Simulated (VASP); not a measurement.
# MnAs: structure and properties in VASP, part 3 of 12

Aim: relax MnAs with PBE + D3(BJ) + U, compute its properties on that cell and hold them against experiment. The start is a cell from a database of measured crystal structures.

VASP 6.6.1, plane waves and PAW; the level of theory is named at each step.

Still holding for the runs below: The k-mesh is coarse for a metal. A U on the itinerant d states of such a compound is hard to justify; it moves the bands at the Fermi level and favours large moments.

So far, moment of the cell, from the last line of the log (μB): step 2 (magnetic order: ferromagnetic) 7.70.

The database entry behind the starting cell differs from later determinations by our own check (0.1 to 0.3 % short, probably kX units), so it need not match the best structure at ambient conditions.

## (4) Magnetic order: antiferromagnetic, q = (0, 0, 1/2)

Level of this step: PBE with D3(BJ), DFT+U (Mn d 3 eV), spin-polarised from an antiferromagnetic start; plane waves and PAW (Mn_pv, As) (VASP).

System of this step: MnAs. Symmetry: P6_3/mmc, No. 194, hexagonal system. The conventional cell has a = 3.710 Å, b = 3.710 Å, c = 5.691 Å, α = 90.00°, β = 90.00°, γ = 120.00°. Mn has 6 As at 2.57 Å and 2 Mn at 2.85 Å nearest. Nearest to As lie 6 Mn at 2.57 Å. Farther neighbours are not listed.

Next, a pattern with opposite moments, which needs a doubled cell; q is given in the reciprocal vectors of the primitive cell.

File INCAR:

```
SYSTEM = MnAs
PREC = Accurate
ENCUT = 400
EDIFF = 1E-06
NELM = 100
ISMEAR = 0
SIGMA = 0.05
LREAL = .FALSE.
ALGO = Normal
GGA = PE
IVDW = 12
NBANDS = 48
ISPIN = 2
MAGMOM = 4 -4 4 -4 0 0 0 0
LDAU = .TRUE.
LDAUTYPE = 2
LDAUL = 2 -1
LDAUU = 3 0
LDAUJ = 0 0
LDAUPRINT = 1
LASPH = .TRUE.
LMAXMIX = 4
LORBIT = 11
LWAVE = .FALSE.
LCHARG = .FALSE.
KPAR = 8
ISIF = 2
```

File POSCAR:

```
MnAs
1.0
    3.7100000000      0.0000000000      0.0000000000
   -1.8550000000      3.2129542480      0.0000000000
    0.0000000000      0.0000000000     11.3820000000
Mn As
4 4
Direct
    0.0000000000      0.0000000000      0.0000000000
    0.0000000000      0.0000000000      0.5000000000
    0.0000000000      0.0000000000      0.2500000000
    0.0000000000      0.0000000000      0.7500000000
    0.3333333333      0.6666666667      0.1250000000
    0.3333333333      0.6666666667      0.6250000000
    0.6666666667      0.3333333333      0.3750000000
    0.6666666667      0.3333333333      0.8750000000
```

File KPOINTS:

```
Automatic mesh
0
Gamma
7 7 2
0 0 0
```

The projector-augmented-wave data sets are Mn_pv and As (PBE family, release 64).

Command:

```sh
> mpirun -np 8 vasp_std
```

Output:

```text
[banner, memory and clock lines left out]
running    8 mpi-ranks, on    1 nodes
 distrk:  each k-point on    1 cores,    8 groups
 distr:  one band on    1 cores,    1 groups

 POSCAR found type information on POSCAR MnAs
 POSCAR found :  2 types and       8 ions
 [... a notice as in an earlier step ...]

 LDA part: xc-table for (Slater+PW92), standard interpolation
 POSCAR, INCAR and KPOINTS ok, starting setup
 FFT: planning ... GRIDC
 FFT: planning ... GRID_SOFT
 FFT: planning ... GRID
 WAVECAR not read
 entering main loop
       N       E                     dE             d eps       ncg     rms          rms(c)
DAV:   1     0.716860729384E+03    0.71686E+03   -0.33972E+04  3528   0.136E+03
DAV:   2     0.101230658793E+02   -0.70674E+03   -0.67911E+03  3160   0.421E+02
DAV:   3    -0.488681175067E+02   -0.58991E+02   -0.56815E+02  3904   0.125E+02
DAV:   4    -0.510779028632E+02   -0.22098E+01   -0.21981E+01  3456   0.221E+01
DAV:   5    -0.511110508388E+02   -0.33148E-01   -0.33126E-01  3704   0.329E+00    0.232E+01
DAV:   6    -0.504572837147E+02    0.65377E+00   -0.66717E+01  3696   0.665E+01    0.267E+01
DAV:   7    -0.487696119849E+02    0.16877E+01   -0.13659E+01  3344   0.318E+01    0.933E+00
DAV:   8    -0.490001174941E+02   -0.23051E+00   -0.18338E+00  3856   0.756E+00    0.577E+00
DAV:   9    -0.488952886012E+02    0.10483E+00   -0.30140E-01  3824   0.452E+00    0.250E+00
DAV:  10    -0.489498322272E+02   -0.54544E-01   -0.66413E-02  3456   0.180E+00    0.162E+00
DAV:  11    -0.489860563489E+02   -0.36224E-01   -0.46391E-02  3856   0.140E+00    0.501E-01
DAV:  12    -0.489877061876E+02   -0.16498E-02   -0.61461E-03  3424   0.435E-01    0.227E-01
DAV:  13    -0.489881430398E+02   -0.43685E-03   -0.85101E-04  3656   0.144E-01    0.661E-02
DAV:  14    -0.489881514225E+02   -0.83828E-05   -0.15425E-04  3496   0.754E-02    0.432E-02
DAV:  15    -0.489881598017E+02   -0.83791E-05   -0.31600E-05  3424   0.359E-02    0.178E-02
DAV:  16    -0.489881599153E+02   -0.11365E-06   -0.40306E-06  3352   0.132E-02
   1 F= -.51956779E+02 E0= -.51954794E+02  d E =-.396892E-02  mag=     0.0000
```

Elapsed: 35 s, on 8 MPI ranks of AMD EPYC 7R43, shared host; peak memory 2.5 GiB; 3.6 min of CPU time.

OUTCAR, selected parts (step 4):

```text
  LATTYP: Found a hexagonal cell.
 ALAT       =     3.7100000000
 C/A-ratio  =     3.0679245283

 Found     16 irreducible k-points:

   k-points           NKPTS =     16   k-points in BZ     NKDIM =     16   number of bands    NBANDS=     48

   dimension x,y,z NGX =    24 NGY =   24 NGZ =   80
   dimension x,y,z NGXF=    48 NGYF=   48 NGZF=  160

   ENCUT  =  400.0 eV  29.40 Ry    5.42 a.u.   6.05  6.05 18.56*2*pi/ulx,y,z

   NELECT =      72.0000    total number of electrons

atom =   1  type =  1  l = 2

 onsite density matrix

spin component  1

  0.8908  0.0000  0.0000  0.0318 -0.0000
  0.0000  0.8680 -0.0000  0.0000  0.0318
  0.0000 -0.0000  0.9017 -0.0000 -0.0000
  0.0318  0.0000 -0.0000  0.8680  0.0000
 -0.0000  0.0318 -0.0000  0.0000  0.8908

spin component  2

  0.1021  0.0000 -0.0000 -0.0734 -0.0000
  0.0000  0.1516  0.0000  0.0000 -0.0734
 -0.0000  0.0000  0.0858 -0.0000 -0.0000
 -0.0734  0.0000 -0.0000  0.1516  0.0000
 -0.0000 -0.0734 -0.0000  0.0000  0.1021

 occupancies and eigenvectors

  o =  0.0493  v =  0.0000  0.0000  0.0000  0.0000  0.0000 -0.0000 -0.5833 -0.0000 -0.0000 -0.8123      0.0000  0.0000  0.0000  0.0000  0.0000  0.0000  0.0000  0.0000  0.0000  0.0000
  o =  0.0493  v =  0.0000  0.0000  0.0000  0.0000  0.0000  0.8123 -0.0000 -0.0000  0.5833 -0.0000      0.0000  0.0000  0.0000  0.0000  0.0000  0.0000  0.0000  0.0000  0.0000  0.0000
  o =  0.0858  v =  0.0000  0.0000  0.0000  0.0000  0.0000  0.0000  0.0000 -1.0000  0.0000  0.0000      0.0000  0.0000  0.0000  0.0000  0.0000  0.0000  0.0000  0.0000  0.0000  0.0000
  o =  0.2044  v =  0.0000  0.0000  0.0000  0.0000  0.0000  0.0000 -0.8123 -0.0000 -0.0000  0.5833      0.0000  0.0000  0.0000  0.0000  0.0000  0.0000  0.0000  0.0000  0.0000  0.0000
  o =  0.2044  v =  0.0000  0.0000  0.0000  0.0000  0.0000  0.5833  0.0000 -0.0000 -0.8123 -0.0000      0.0000  0.0000  0.0000  0.0000  0.0000  0.0000  0.0000  0.0000  0.0000  0.0000
  o =  0.8456  v =  0.0000 -0.8174  0.0000  0.0000  0.5761  0.0000  0.0000  0.0000  0.0000  0.0000      0.0000  0.0000  0.0000  0.0000  0.0000  0.0000  0.0000  0.0000  0.0000  0.0000
  o =  0.8456  v = -0.5761  0.0000  0.0000  0.8174 -0.0000  0.0000  0.0000  0.0000  0.0000  0.0000      0.0000  0.0000  0.0000  0.0000  0.0000  0.0000  0.0000  0.0000  0.0000  0.0000
  o =  0.9017  v =  0.0000 -0.0000 -1.0000  0.0000 -0.0000  0.0000  0.0000  0.0000  0.0000  0.0000      0.0000  0.0000  0.0000  0.0000  0.0000  0.0000  0.0000  0.0000  0.0000  0.0000
  o =  0.9132  v =  0.0000  0.5761 -0.0000  0.0000  0.8174  0.0000  0.0000  0.0000  0.0000  0.0000      0.0000  0.0000  0.0000  0.0000  0.0000  0.0000  0.0000  0.0000  0.0000  0.0000
  o =  0.9132  v = -0.8174 -0.0000 -0.0000 -0.5761  0.0000  0.0000  0.0000  0.0000  0.0000  0.0000      0.0000  0.0000  0.0000  0.0000  0.0000  0.0000  0.0000  0.0000  0.0000  0.0000

atom =   2  type =  1  l = 2

 onsite density matrix

spin component  1

spin component  2

 occupancies and eigenvectors

  o =  0.0493  v = -0.0000 -0.5833 -0.0000 -0.0000 -0.8123  0.0000  0.0000  0.0000  0.0000  0.0000      0.0000  0.0000  0.0000  0.0000  0.0000  0.0000  0.0000  0.0000  0.0000  0.0000
  o =  0.0493  v = -0.8123  0.0000  0.0000 -0.5833  0.0000  0.0000  0.0000  0.0000  0.0000  0.0000      0.0000  0.0000  0.0000  0.0000  0.0000  0.0000  0.0000  0.0000  0.0000  0.0000
  o =  0.0858  v =  0.0000  0.0000 -1.0000  0.0000  0.0000  0.0000  0.0000  0.0000  0.0000  0.0000      0.0000  0.0000  0.0000  0.0000  0.0000  0.0000  0.0000  0.0000  0.0000  0.0000
  o =  0.2044  v = -0.0000  0.8123  0.0000  0.0000 -0.5833  0.0000  0.0000  0.0000  0.0000  0.0000      0.0000  0.0000  0.0000  0.0000  0.0000  0.0000  0.0000  0.0000  0.0000  0.0000
  o =  0.2044  v = -0.5833 -0.0000 -0.0000  0.8123  0.0000  0.0000  0.0000  0.0000  0.0000  0.0000      0.0000  0.0000  0.0000  0.0000  0.0000  0.0000  0.0000  0.0000  0.0000  0.0000
  o =  0.8456  v =  0.0000  0.0000  0.0000  0.0000  0.0000  0.0000 -0.8174  0.0000  0.0000  0.5761      0.0000  0.0000  0.0000  0.0000  0.0000  0.0000  0.0000  0.0000  0.0000  0.0000
  o =  0.8456  v =  0.0000  0.0000  0.0000  0.0000  0.0000 -0.5761  0.0000  0.0000  0.8174 -0.0000      0.0000  0.0000  0.0000  0.0000  0.0000  0.0000  0.0000  0.0000  0.0000  0.0000
  o =  0.9017  v =  0.0000  0.0000  0.0000  0.0000  0.0000  0.0000 -0.0000 -1.0000  0.0000 -0.0000      0.0000  0.0000  0.0000  0.0000  0.0000  0.0000  0.0000  0.0000  0.0000  0.0000
  o =  0.9132  v =  0.0000  0.0000  0.0000  0.0000  0.0000  0.0000  0.5761 -0.0000  0.0000  0.8174      0.0000  0.0000  0.0000  0.0000  0.0000  0.0000  0.0000  0.0000  0.0000  0.0000
  o =  0.9132  v =  0.0000  0.0000  0.0000  0.0000  0.0000 -0.8174  0.0000 -0.0000 -0.5761  0.0000      0.0000  0.0000  0.0000  0.0000  0.0000  0.0000  0.0000  0.0000  0.0000  0.0000

atom =   3  type =  1  l = 2

 onsite density matrix

spin component  1

  0.8908 -0.0000  0.0000 -0.0318 -0.0000
 -0.0000  0.8680  0.0000  0.0000 -0.0318
  0.0000  0.0000  0.9017  0.0000 -0.0000
 -0.0318  0.0000  0.0000  0.8680 -0.0000
 -0.0000 -0.0318 -0.0000 -0.0000  0.8908

spin component  2

  0.1021  0.0000  0.0000  0.0734 -0.0000
  0.0000  0.1516 -0.0000  0.0000  0.0734
  0.0000 -0.0000  0.0858  0.0000 -0.0000
  0.0734  0.0000  0.0000  0.1516 -0.0000
 -0.0000  0.0734 -0.0000 -0.0000  0.1021

 occupancies and eigenvectors

[...]
o =  0.0493  v = -0.8123 -0.0000  0.0000  0.5833  0.0000  0.0000  0.0000  0.0000  0.0000  0.0000      0.0000  0.0000  0.0000  0.0000  0.0000  0.0000  0.0000  0.0000  0.0000  0.0000
  o =  0.0858  v =  0.0000  0.0000  1.0000 -0.0000 -0.0000  0.0000  0.0000  0.0000  0.0000  0.0000      0.0000  0.0000  0.0000  0.0000  0.0000  0.0000  0.0000  0.0000  0.0000  0.0000
  o =  0.2044  v =  0.0000  0.8123 -0.0000  0.0000  0.5833  0.0000  0.0000  0.0000  0.0000  0.0000      0.0000  0.0000  0.0000  0.0000  0.0000  0.0000  0.0000  0.0000  0.0000  0.0000
  o =  0.2044  v = -0.5833  0.0000 -0.0000 -0.8123  0.0000  0.0000  0.0000  0.0000  0.0000  0.0000      0.0000  0.0000  0.0000  0.0000  0.0000  0.0000  0.0000  0.0000  0.0000  0.0000
  o =  0.8456  v =  0.0000  0.0000  0.0000  0.0000  0.0000  0.0000  0.8174  0.0000 -0.0000  0.5761      0.0000  0.0000  0.0000  0.0000  0.0000  0.0000  0.0000  0.0000  0.0000  0.0000
  o =  0.8456  v =  0.0000  0.0000  0.0000  0.0000  0.0000  0.5761  0.0000 -0.0000  0.8174  0.0000      0.0000  0.0000  0.0000  0.0000  0.0000  0.0000  0.0000  0.0000  0.0000  0.0000
  o =  0.9017  v =  0.0000  0.0000  0.0000  0.0000  0.0000  0.0000  0.0000 -1.0000 -0.0000 -0.0000      0.0000  0.0000  0.0000  0.0000  0.0000  0.0000  0.0000  0.0000  0.0000  0.0000
  o =  0.9132  v =  0.0000  0.0000  0.0000  0.0000  0.0000  0.0000  0.5761  0.0000  0.0000 -0.8174      0.0000  0.0000  0.0000  0.0000  0.0000  0.0000  0.0000  0.0000  0.0000  0.0000
  o =  0.9132  v =  0.0000  0.0000  0.0000  0.0000  0.0000 -0.8174  0.0000 -0.0000  0.5761  0.0000      0.0000  0.0000  0.0000  0.0000  0.0000  0.0000  0.0000  0.0000  0.0000  0.0000

 E-fermi :   7.0077

 spin component 1
 k-point     1 :       0.0000    0.0000    0.0000
  band No.  band energies     occupation
    ...
     29       4.9206      1.00000
     30       4.9206      1.00000
     31       5.0890      1.00000
     32       6.4714      1.00000
     33       6.4714      1.00000
     34       7.4870      0.00000
     35       7.4870      0.00000
     36       7.8904      0.00000
     37       8.1205      0.00000
     38       8.1205      0.00000
    ...

 k-point     2 :       0.1429    0.0000    0.0000
  band No.  band energies     occupation
    ...
     31       4.9721      1.00000
     32       5.9484      1.00000
     33       6.1712      1.00000
     34       6.4189      1.00000
     35       6.7171      1.00000
     36       7.3107      0.00000
     37       7.9335      0.00000
     38       8.0213      0.00000
     39       8.2009      0.00000
     40       8.8268      0.00000
    ...

 k-point     3 :       0.2857    0.0000    0.0000
  band No.  band energies     occupation
    ...
     32       4.9730      1.00000
     33       5.7352      1.00000
     34       5.7973      1.00000
     35       6.2383      1.00000
     36       6.3849      1.00000
     37       7.2863      0.00000
     38       7.6100      0.00000
     39       7.9033      0.00000
     40       8.7918      0.00000
     41       8.8013      0.00000
    ...

 k-point     4 :       0.4286    0.0000    0.0000
  band No.  band energies     occupation
    ...
     32       4.6266      1.00000
     33       4.7953      1.00000
     34       5.0002      1.00000
     35       6.0400      1.00000
     36       6.3692      1.00000
     37       7.2701      0.00000
     38       7.4334      0.00000
     39       7.8049      0.00000
     40       8.7266      0.00000
     41       8.9463      0.00000
    ...

 Edisp (eV)   -2.96862

  Total       3.00515     3.00515     3.19451     0.00000     0.00000     0.00000
  in kB      35.48787    35.48787    37.72398     0.00000     0.00000     0.00000
  external pressure =       36.23 kB  Pullay stress =        0.00 kB

  energy-cutoff  :      400.00
  volume of cell :      135.67
      direct lattice vectors                 reciprocal lattice vectors
     3.710000000  0.000000000  0.000000000     0.269541779  0.155620019  0.000000000
    -1.855000000  3.212954248  0.000000000     0.000000000  0.311240037  0.000000000
     0.000000000  0.000000000 11.382000000     0.000000000  0.000000000  0.087858021

 POSITION                                       TOTAL-FORCE (eV/Angst)
 -----------------------------------------------------------------------------------
      0.00000      0.00000      0.00000         0.000000     -0.000000     -0.436404
      0.00000      0.00000      5.69100         0.000000     -0.000000     -0.436404
      0.00000      0.00000      2.84550         0.000000     -0.000000      0.436404
      0.00000      0.00000      8.53650         0.000000     -0.000000      0.436404
     -0.00000      2.14197      1.42275        -0.000000      0.000000      0.000000
     -0.00000      2.14197      7.11375        -0.000000      0.000000      0.000000
      1.85500      1.07098      4.26825         0.000000      0.000000      0.000000
      1.85500      1.07098      9.95925         0.000000      0.000000      0.000000
 -----------------------------------------------------------------------------------
    total drift:                                0.000000     -0.000000      0.000000

  FREE ENERGIE OF THE ION-ELECTRON SYSTEM (eV)
  ---------------------------------------------------
  free  energy   TOTEN  =       -51.9567785383 eV

  energy  without entropy=      -51.9528096159  energy(sigma->0) =      -51.95479408

 total charge
# of ion       s       p       d       tot
------------------------------------------
    1        0.285   6.264   4.989  11.539
    2        0.285   6.264   4.989  11.539
    3        0.285   6.264   4.989  11.539
    4        0.285   6.264   4.989  11.539
    5        1.244   1.539   0.044   2.827
    6        1.244   1.539   0.044   2.827
    7        1.217   1.584   0.043   2.844
    8        1.217   1.584   0.043   2.844
--------------------------------------------------
tot          6.065  31.302  20.131  57.498

 magnetization (x)
# of ion       s       p       d       tot
------------------------------------------
    1        0.043   0.043   3.818   3.904
    2       -0.043  -0.043  -3.818  -3.904
    3        0.043   0.043   3.818   3.904
    4       -0.043  -0.043  -3.818  -3.904
    5        0.018  -0.217   0.009  -0.190
    6       -0.018   0.217  -0.009   0.190
    7        0.000   0.000   0.000   0.000
    8        0.000   0.000   0.000   0.000
--------------------------------------------------
tot          0.000   0.000  -0.000  -0.000

[... 2 parts as in an earlier step ...]

[... 6 further parts left out ...]
```

At this level the cell is under a pressure of 3.6 GPa, so at these settings it is away from equilibrium.

This step gave:

- SCF cycles: 16
- electrons: 72
- bands: 48
- irreducible k-points: 16
- symmetry operations: 12
- free energy (TOTEN): -51.9568 eV
- energy at zero smearing: -51.9548 eV
- Fermi energy: 7.008 eV
- pressure: 3.623 GPa

Spin moment in the PAW sphere by atom:

```csv
atom,spin moment in the PAW sphere (μB)
Mn1,3.90
Mn2,-3.90
Mn3,3.90
Mn4,-3.90
As5,-0.19
As6,0.19
As7,0.00
As8,0.00
```

Force by atom:

```csv
atom,x (eV/Å),y (eV/Å),z (eV/Å),size
Mn1,0.000,0.000,-0.436,0.436
Mn2,0.000,0.000,-0.436,0.436
Mn3,0.000,0.000,0.436,0.436
Mn4,0.000,0.000,0.436,0.436
As5,0.000,0.000,0.000,0.000
As6,0.000,0.000,0.000,0.000
As7,0.000,0.000,0.000,0.000
As8,0.000,0.000,0.000,0.000
```

The energy lies +46.0 meV an atom from the first pattern. The run ends antiferromagnetic with a largest moment of 3.90 μB, and the mesh shows no gap.

(Part 3 of 12 ends here.)

[Lines on the potential files, build, host, timing and source positions are cut from VASP's logs without a mark.]

[Logs are printed without paths, hosts, clocks, repeated set-up lines and the standing remarks that a program may print on its own settings, such as how far it seeks lower states.]

[Hosts, paths, dates, database ids (printed as entryN), source tags and the programs' standing remarks are cut or masked in the printed files.]

[A measured line is paired with the nearest computed mode of its activity, which favours agreement.]

[In band tables of VASP the shares of atoms and orbitals are scaled to a sum of 1 inside the atoms' spheres.]
